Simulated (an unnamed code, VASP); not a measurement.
# MnAu4 in two plane-wave programs, part 2 of 2

Aim: how closely do two programs agree when they are given the same cell, functional and k mesh?  The cell comes out of the VASP series on this material, whose earlier steps may have relaxed, scaled or displaced it; both programs get it as it stands.

VASP 6.6.1 and the unnamed code.

So far: Starting point; VASP: relaxation of cell and atoms, PBEsol.

## Step 3: unnamed code: relaxation of cell and atoms, PBEsol

Level of this step: the unnamed code beside VASP: Kohn-Sham DFT, plane waves, PBEsol (unnamed code).

The unnamed code runs on its default PAW (the set named soft_2) files.

The same cell, functional, mesh and smearing now go to the unnamed code, which takes its cutoff from its data sets.

File input.yaml:

```yaml
crystal:
  lattice:
    - [-3.219076695, 3.2190766993, 1.972788378]
    - [3.219076695, -3.2190766993, 1.972788378]
    - [3.2190766993, 3.219076695, -1.972788378]
  atoms:
    - { symbol: Au, position: [0.601558241, 0.2046561659, 0.806214407] }
    - { symbol: Au, position: [0.7953438341, 0.601558241, 0.3969020751] }
    - { symbol: Au, position: [0.2046561659, 0.398441759, 0.6030979249] }
    - { symbol: Au, position: [0.398441759, 0.7953438341, 0.193785593] }
    - { symbol: Mn, position: [0.0, 0.0, 0.0], spin: 4.0 }
hamiltonian:
  xc: pbesol
  pseudopotentials: { kind: paw }
magnetization:
  spin_polarized: true
kpoints:
  mp_grid: { grid: [10, 10, 10] }
scf:
  occupations: { method: methfessel_paxton, width: 0.15 }
relax:
  f_tol: 0.01
  max_steps: 60
  cell: { stress_tol: 0.05 }
output:
  forces: true
  stress: true
```

Command:

```bash
$ dft run input.yaml --threads 4 --pin off --max-ram 9216MiB --backend cpu --events-out ev --progress --plain --runs-dir out
```

Numbers of over 12 decimals in the logs are rounded to 6 here.

Output:

```text
Engine: dft, aarch64-unknown-linux-gnu
Pseudopotentials: kind: paw
Pseudopotential: Au, paw, valence charge 19, recommended cutoff 420 eV (normal), Au.paw
Pseudopotential: Mn, paw, valence charge 15, recommended cutoff 420 eV (normal), Mn.paw
Functional definition: PBEsol
  exchange = pbesol_x
  correlation = pbesol_c
Crystal: 5 atoms, lattice volume = 81.772 Å³
Basis set: ecut = 420 eV, 1615 PW (Γ), exchange–correlation on 72×72×72 points (8 copies of the dense FFT grid, shifted against one another)
Bands: 57, of which v1, the nominal top of the filled ones, is band 46 counted from 1 (45 counted from 0)
Symmetry: 8 space group operations
Space group: I4/m (ITA 87), of the structure as read, at distance tolerance 4.3e-5 Å
Magnetic group: BNS 87.75 (UNI 735), of the structure as read, at distance tolerance 4.3e-5 Å
k-points: 144 of 1000
Non-local potential: Au, projectors of the file, l = 0: 3, l = 1: 2, l = 2: 2, l = 3: 1
Non-local potential: Mn, projectors of the file, l = 0: 3, l = 1: 2, l = 2: 3, l = 3: 1
PAW form: soft (Blöchl's): semilocal exchange-correlation on the pseudo side does not see the compensation charge
PAW frozen core: Au, regenerated for the run's functional, and the local potential with it (the file was generated under x = pbe(κ = 0.804, μ = 0.219515), c = pbe(β = 0.066725))
PAW frozen core: Mn, regenerated for the run's functional, and the local potential with it (the file was generated under x = pbe(κ = 0.804, μ = 0.219515), c = pbe(β = 0.066725))
PAW one-centre angular grid: Au, 590 points (default); XC on 64 Gauss nodes
PAW one-centre angular grid: Mn, 590 points (default); XC on 64 Gauss nodes
Initial density: superposition of atomic densities (chi_scale 0.1, normalization cell, long waves kept (reshape's long-wave potential 0.01 eV rms))
Starting moments: Σ|m| = 4 μB on 1 of 5 sites
Initial wavefunctions: pseudopotential atomic-orbital guess
Functional: x = pbesol(κ = 0.804, μ = 0.123457), c = pbesol(β = 0.046)
SCF iter   1: F=—  HF=-55903.505764 eV  |F-HF|=—  |Δ(HF+E_count)|=         —  Δρ=1.15e-1 (↑9.73e-2 ↓1.15e-1)  dr2=5.78e1  dr2_m=9.04e-2  M=3.599 μB ∫|m|=3.783 μB  β_m=0.30  ethr=3.10e-3  ⟨swp⟩=5.9  Hψ=52127  notcnv=0  defer=174
Mixer restart at iter 1: flushing history
preconditioner: auto → Kerker (q_TF=auto, 2.777 Å⁻¹)  [metal: Δε(μ)=0.004 eV  Ē_g=8.967 eV  σ=0.150 eV  W_gap=0.02  n_scr=36 (ndim 8)  ℏωp=29.3 eV  f_vac=0.000  D(μ)=2.63/eV (n_scr^D=16)]
spin=Collinear: Kerker preconditioning applied to the charge; magnetization (m = ρ↑ − ρ↓) channel mixes plain (no charge-response kernel on spin).
SCF iter   2: F=—  HF=-55900.320096 eV  |F-HF|=—  |Δ(HF+E_count)|=    3.19e0  Δρ=5.41e-2 (↑4.44e-2 ↓5.41e-2)  dr2=1.66e1  dr2_m=2.32e-2  M=3.731 μB ∫|m|=3.984 μB  β_m=0.42  ethr=3.10e-3  ⟨swp⟩=3.0  Hψ=35313  notcnv=0  defer=987
SCF iter   3: F=—  HF=-55897.780821 eV  |F-HF|=—  |Δ(HF+E_count)|=    2.54e0  Δρ=1.64e-2 (↑1.64e-2 ↓1.64e-2)  dr2=2.44e0  dr2_m=2.13e-3  M=3.779 μB ∫|m|=4.086 μB  β_m=0.52  ethr=3.10e-3  ⟨swp⟩=3.0  Hψ=29069  notcnv=0  defer=1014
SCF iter   4: F=—  HF=-55897.173474 eV  |F-HF|=—  |Δ(HF+E_count)|=   6.07e-1  Δρ=1.28e-2 (↑9.77e-3 ↓1.28e-2)  dr2=2.86e-1  dr2_m=7.59e-3  M=3.869 μB ∫|m|=4.199 μB  β_m=0.71  ethr=2.69e-3  ⟨swp⟩=2.1  Hψ=21247  notcnv=0  defer=1225
SCF iter   5: F=—  HF=-55897.399074 eV  |F-HF|=—  |Δ(HF+E_count)|=         —  Δρ=1.36e-2 (↑3.31e-3 ↓1.36e-2)  dr2=1.23e-1  dr2_m=4.75e-2  M=4.038 μB ∫|m|=4.372 μB  β_m=0.71  ethr=3.15e-4  ⟨swp⟩=2.0  Hψ=28551  notcnv=0  defer=1268
Mixer restart at iter 5: flushing history
SCF iter   6: F=—  HF=-55897.434864 eV  |F-HF|=—  |Δ(HF+E_count)|=   3.58e-2  Δρ=6.25e-3 (↑6.25e-3 ↓4.96e-3)  dr2=6.70e-3  dr2_m=2.12e-2  M=4.066 μB ∫|m|=4.402 μB  β_m=0.86  ethr=1.35e-4  ⟨swp⟩=2.0  Hψ=27871  notcnv=0  defer=1268
SCF iter   7: F=—  HF=-55897.429705 eV  |F-HF|=—  |Δ(HF+E_count)|=   5.16e-3  Δρ=2.52e-3 (↑2.52e-3 ↓2.10e-3)  dr2=2.02e-2  dr2_m=7.69e-5  M=4.066 μB ∫|m|=4.401 μB  β_m=0.78  ethr=7.36e-6  ⟨swp⟩=2.0  Hψ=31834  notcnv=0  defer=1275
SCF iter   8: F=—  HF=-55897.424867 eV  |F-HF|=—  |Δ(HF+E_count)|=   4.84e-3  Δρ=7.80e-4 (↑7.78e-4 ↓7.80e-4)  dr2=9.18e-4  dr2_m=1.02e-5  M=4.069 μB ∫|m|=4.406 μB  β_m=0.89  ethr=7.36e-6  ⟨swp⟩=2.0  Hψ=29736  notcnv=0  defer=1271
SCF iter   9: F=—  HF=-55897.425628 eV  |F-HF|=—  |Δ(HF+E_count)|=   7.61e-4  Δρ=2.93e-4 (↑2.79e-4 ↓2.93e-4)  dr2=2.07e-4  dr2_m=7.64e-7  M=4.065 μB ∫|m|=4.402 μB  β_m=0.94  ethr=1.01e-6  ⟨swp⟩=2.0  Hψ=24939  notcnv=0  defer=1272
SCF iter  10: F=—  HF=-55897.417084 eV  |F-HF|=—  |Δ(HF+E_count)|=         —  Δρ=1.20e-4 (↑6.52e-5 ↓1.20e-4)  dr2=7.72e-6  dr2_m=4.23e-6  M=4.063 μB ∫|m|=4.403 μB  β_m=0.94  ethr=2.28e-7  ⟨swp⟩=2.1  Hψ=25545  notcnv=0  defer=1272
Mixer restart at iter 10: flushing history
iteration 10: the input's own smearing fills from here on; a Gaussian of 0.15 eV has filled iterations ahead of it
SCF iter  11: F=—  HF=-55897.417085 eV  |F-HF|=—  |Δ(HF+E_count)|=   6.24e-7  S|Δr|=    0.00e0  Δρ=3.68e-5 (↑3.68e-5 ↓1.97e-5)  dr2=1.57e-6  dr2_m=2.46e-7  M=4.063 μB ∫|m|=4.403 μB  β_m=0.97  ethr=8.49e-9  ⟨swp⟩=2.1  Hψ=25184  notcnv=0  defer=1272
SCF iter  12: F=—  HF=-55897.417085 eV  |F-HF|=—  |Δ(HF+E_count)|=   4.28e-7  S|Δr|=    0.00e0  Δρ=3.46e-5 (↑3.33e-5 ↓3.46e-5)  dr2=3.80e-6  dr2_m=1.58e-8  M=4.063 μB ∫|m|=4.403 μB  β_m=0.76  ethr=1.73e-9  ⟨swp⟩=2.0  Hψ=27121  notcnv=0  defer=1272
SCF iter  13: F=—  HF=-55897.417085 eV  |F-HF|=—  |Δ(HF+E_count)|=   5.56e-7  S|Δr|=    0.00e0  Δρ=1.25e-5 (↑1.25e-5 ↓7.78e-6)  dr2=2.91e-7  dr2_m=6.01e-9  M=4.063 μB ∫|m|=4.403 μB  β_m=0.74  ethr=1.73e-9  ⟨swp⟩=2.0  Hψ=25954  notcnv=0  defer=1272
SCF iter  14: F=-55897.417085 eV  HF=-55897.417085 eV  |F-HF|=2.52e-8  |Δ(HF+E_count)|=   3.05e-8  S|Δr|=    0.00e0  Δρ=3.11e-6 (↑3.11e-6 ↓2.95e-6)  dr2=3.45e-8  dr2_m=8.57e-11  M=4.063 μB ∫|m|=4.403 μB  ethr=1.10e-10  ⟨swp⟩=3.3  Hψ=43891  notcnv=0
SCF 1 converged in 14 iterations: F = -55897.417085 eV  dr2 = 3.45e-8
  greatest PAW one-centre occupation: 1.002 electrons in one spin orbital (limit 2), on the Mn atom at site 4 (counted from 0), in its partial waves of l = 1
relax step   1: F+E_penalty+E_count = -55897.41708480 eV  Δ(F+E_penalty+E_count) = +0.000e0 eV  max|allowed force component| = 7.938e-3 eV/Å  Δτ_max = 0.0000 Å  P = +0.269 GPa  Ω = 81.772 Å³  (14 SCF iters, dr2 threshold 1.00e-7 eV, accepted)
[...]
relax step   2: F+E_penalty+E_count = -55897.41675039 eV  Δ(F+E_penalty+E_count) = +3.344e-4 eV  max|allowed force component| = 1.307e-2 eV/Å  Δτ_max = 0.0018 Å  P = -0.440 GPa  Ω = 82.134 Å³  energy of the carried Pulay correction = -1.161e-4 eV  (7 SCF iters, dr2 threshold 1.82e-7 eV, rejected (line search))
[...]
relax step   3: F+E_penalty+E_count = -55897.41716624 eV  Δ(F+E_penalty+E_count) = -8.144e-5 eV  max|allowed force component| = 9.017e-4 eV/Å  Δτ_max = 0.0007 Å  P = -0.003 GPa  Ω = 81.909 Å³  energy of the carried Pulay correction = -4.399e-5 eV  (9 SCF iters, accepted)
[...]
relax step   4: F+E_penalty+E_count = -55897.41721070 eV  Δ(F+E_penalty+E_count) = -4.446e-5 eV  max|allowed force component| = 9.027e-4 eV/Å  Δτ_max = 0.0000 Å  P = -0.003 GPa  Ω = 81.909 Å³  stress off target by 9.43e-3 GPa  SCF on the basis re-selected at this cell (its energy is not comparable with the rows above)  (4 SCF iters)
basis re-selected at this cell: Δ(F+E_penalty+E_count) = -4.446e-5 eV, ΔP = -0.000 GPa vs the last step (what re-selecting the basis moved, of the pressure what is left beyond the Pulay correction that the steps carried, after the strain that the cell walked since its last selection, with what the two solves' SCF thresholds leave and, on support functions, any second-order correction that the steps lacked; it is no m [...]
SCF converged after 4 iterations
Stability not checked: this state was not tested for a lower state beside it, because cold or Methfessel-Paxton smearing, or corrected tetrahedra, fill the levels in a way that the test cannot read (fill_not_monotonic; see scf.lower_state_search)
Magnetization: 4.0657 μB (47.5329 up, 43.4671 down)
Absolute magnetization: 4.4114 μB (∫|ρ↑−ρ↓|, with the PAW one-centre terms)
Spin contamination: 0.2696 ħ² per cell (⟨S²⟩ above its minimum at these occupations)
Per-site moments (μB) at R_I (Å): [(0.030245, 1.158914), (0.030245, 1.158914), (0.030245, 1.158914), (0.030245, 1.158914), (3.915922, 1.162391)]
Free energy (F): -55897.417211 eV
Harris-Foulkes:  -55897.417211 eV  (|F-HF|=1.46e-11)
Internal energy: -55897.417489 eV  (E = F + TS)
E sigma→0 (E₀):  -55897.417280 eV
Entropy (-TS):   0.000279 eV (0.056 meV/atom)
Fermi energy:    19.894490 eV
--- Per-component energies (eV) ---
  E_band       = -1071.034231
  E_kinetic    = 2719.801446
  E_local      = -8666.388991  (includes V_loc(G=0)·N_el)
  E_nonlocal   = 557.520662
  E_hartree    = 3659.168318
  E_xc         = -1019.145273
  E_vxc        = -1243.451917  (∫ρ·V_xc dr)
  E_paw        = -39536.250785  (= ΣΔE_a)
  E_vpaw       = -1756.857433  (= ΣTr[D̂ρ^β])
  E_aug_tail   = 0.005699  (compensation charges beyond the density's cutoff)
  E_ewald      = -13613.536131
  E_core_change = 1.407567  (= ΣΔE_core)
  E_smearing   = 0.000279  (= −TS)
  E_closure    = -0.000000  (closes the sum)
  Σ components = -55897.417211   (vs F -55897.417211, Δ=0.00e0)
--- Forces (eV/Å), atoms counted from 1 ---
  atom   1  Au     0.00008172    -0.00090269     0.00000000
  atom   2  Au    -0.00090269    -0.00008172     0.00000000
  atom   3  Au     0.00090269     0.00008172     0.00000000
  atom   4  Au    -0.00008172     0.00090269     0.00000000
  atom   5  Mn    -0.00000000     0.00000000    -0.00000000
  max |Σ_I F_I| component: 1.39e-17 eV/Å
--- Stress (GPa, compression-positive) ---
        0.000423      -0.000000      -0.000000
        0.000000       0.000423       0.000000
       -0.000000       0.000000      -0.009434
  P = ⅓ Tr σ = -0.0029 GPa (-0.029 kbar)
--- Relaxed structure (3 steps of the walk, 2 accepted, 1 SCFs on fresh bases) ---
  F+E_penalty+E_count = -55897.41721070 eV   max|allowed force component| = 9.027e-4 eV/Å   (the final SCF, on the basis selected at the relaxed cell)
  cell:  # Å, volume = 81.9089 Å³
    - [-3.221084, 3.221084, 1.973637]
    - [3.221084, -3.221084, 1.973637]
    - [3.221084, 3.221084, -1.973637]
  atoms:
    - { symbol: Au, position: [0.601551, 0.204765, 0.806316] }
    - { symbol: Au, position: [0.795235, 0.601551, 0.396786] }
    - { symbol: Au, position: [0.204765, 0.398449, 0.603214] }
    - { symbol: Au, position: [0.398449, 0.795235, 0.193684] }
    - { symbol: Mn, position: [0, 0, 0] }
```

It took 70 s on 4 threads of Arm Neoverse V1, shared host; peak memory 1.1 GiB.

## Step 4: Side by side

Known differences besides the PAW data sets themselves: both relaxations stop at a tolerance, which leaves soft axes loose, and VASP keeps its plane-wave basis; the data sets hold 91 valence electrons in the unnamed code (default PAW (the set named soft_2) files) and 57 in VASP; the cutoff is 420 eV in the unnamed code and 450 eV in VASP; the unnamed code makes its cores anew for this functional, VASP keeps those of its PBE data sets; the unnamed code adds a Pulay correction to the stress that steers its cell, VASP none; site moments are counted in spheres of each program's own size. Total energies have different zeros and are not compared.

Compared:

| quantity | unnamed code | VASP | difference |
| --- | --- | --- | --- |
| volume (Å³) | 81.91 | 81.77 | +0.17 % |
| edge a after relaxation, in the typed setting (Å) | 4.965 | 4.962 | +0.06 % |
| total moment (μB) | 4.07 | 4.07 | 0.00 |
| moment on Mn5 (μB) | 3.92 | 3.88 | +0.04 |

The walks stopped with 0.00 GPa left in the unnamed code and 0.00 GPa in VASP; each walk ends within a tolerance, so the volume difference is uncertain by about these residues over the bulk modulus, most in soft cells.

## Step 5: What came out

```
difference in volume (relaxation of cell and atoms, PBEsol) : 0.17 %
```

The difference in volume is 0.17 % (relaxation of cell and atoms, PBEsol), within the 1.2 % picked in this series as the mark of a large difference, as far as the stopping tolerances let one tell. How closely two codes agree says nothing of how well the functional describes the real material.

[Lines on the potential files, build, host, timing and source positions are cut from VASP's logs without a mark.]

[Logs are printed without paths, hosts, clocks, repeated set-up lines and the standing remarks that a program may print on its own settings, such as how far it seeks lower states.]

[Hosts, paths, dates, database ids (printed as entryN), source tags and the programs' standing remarks are cut or masked in the printed files.]
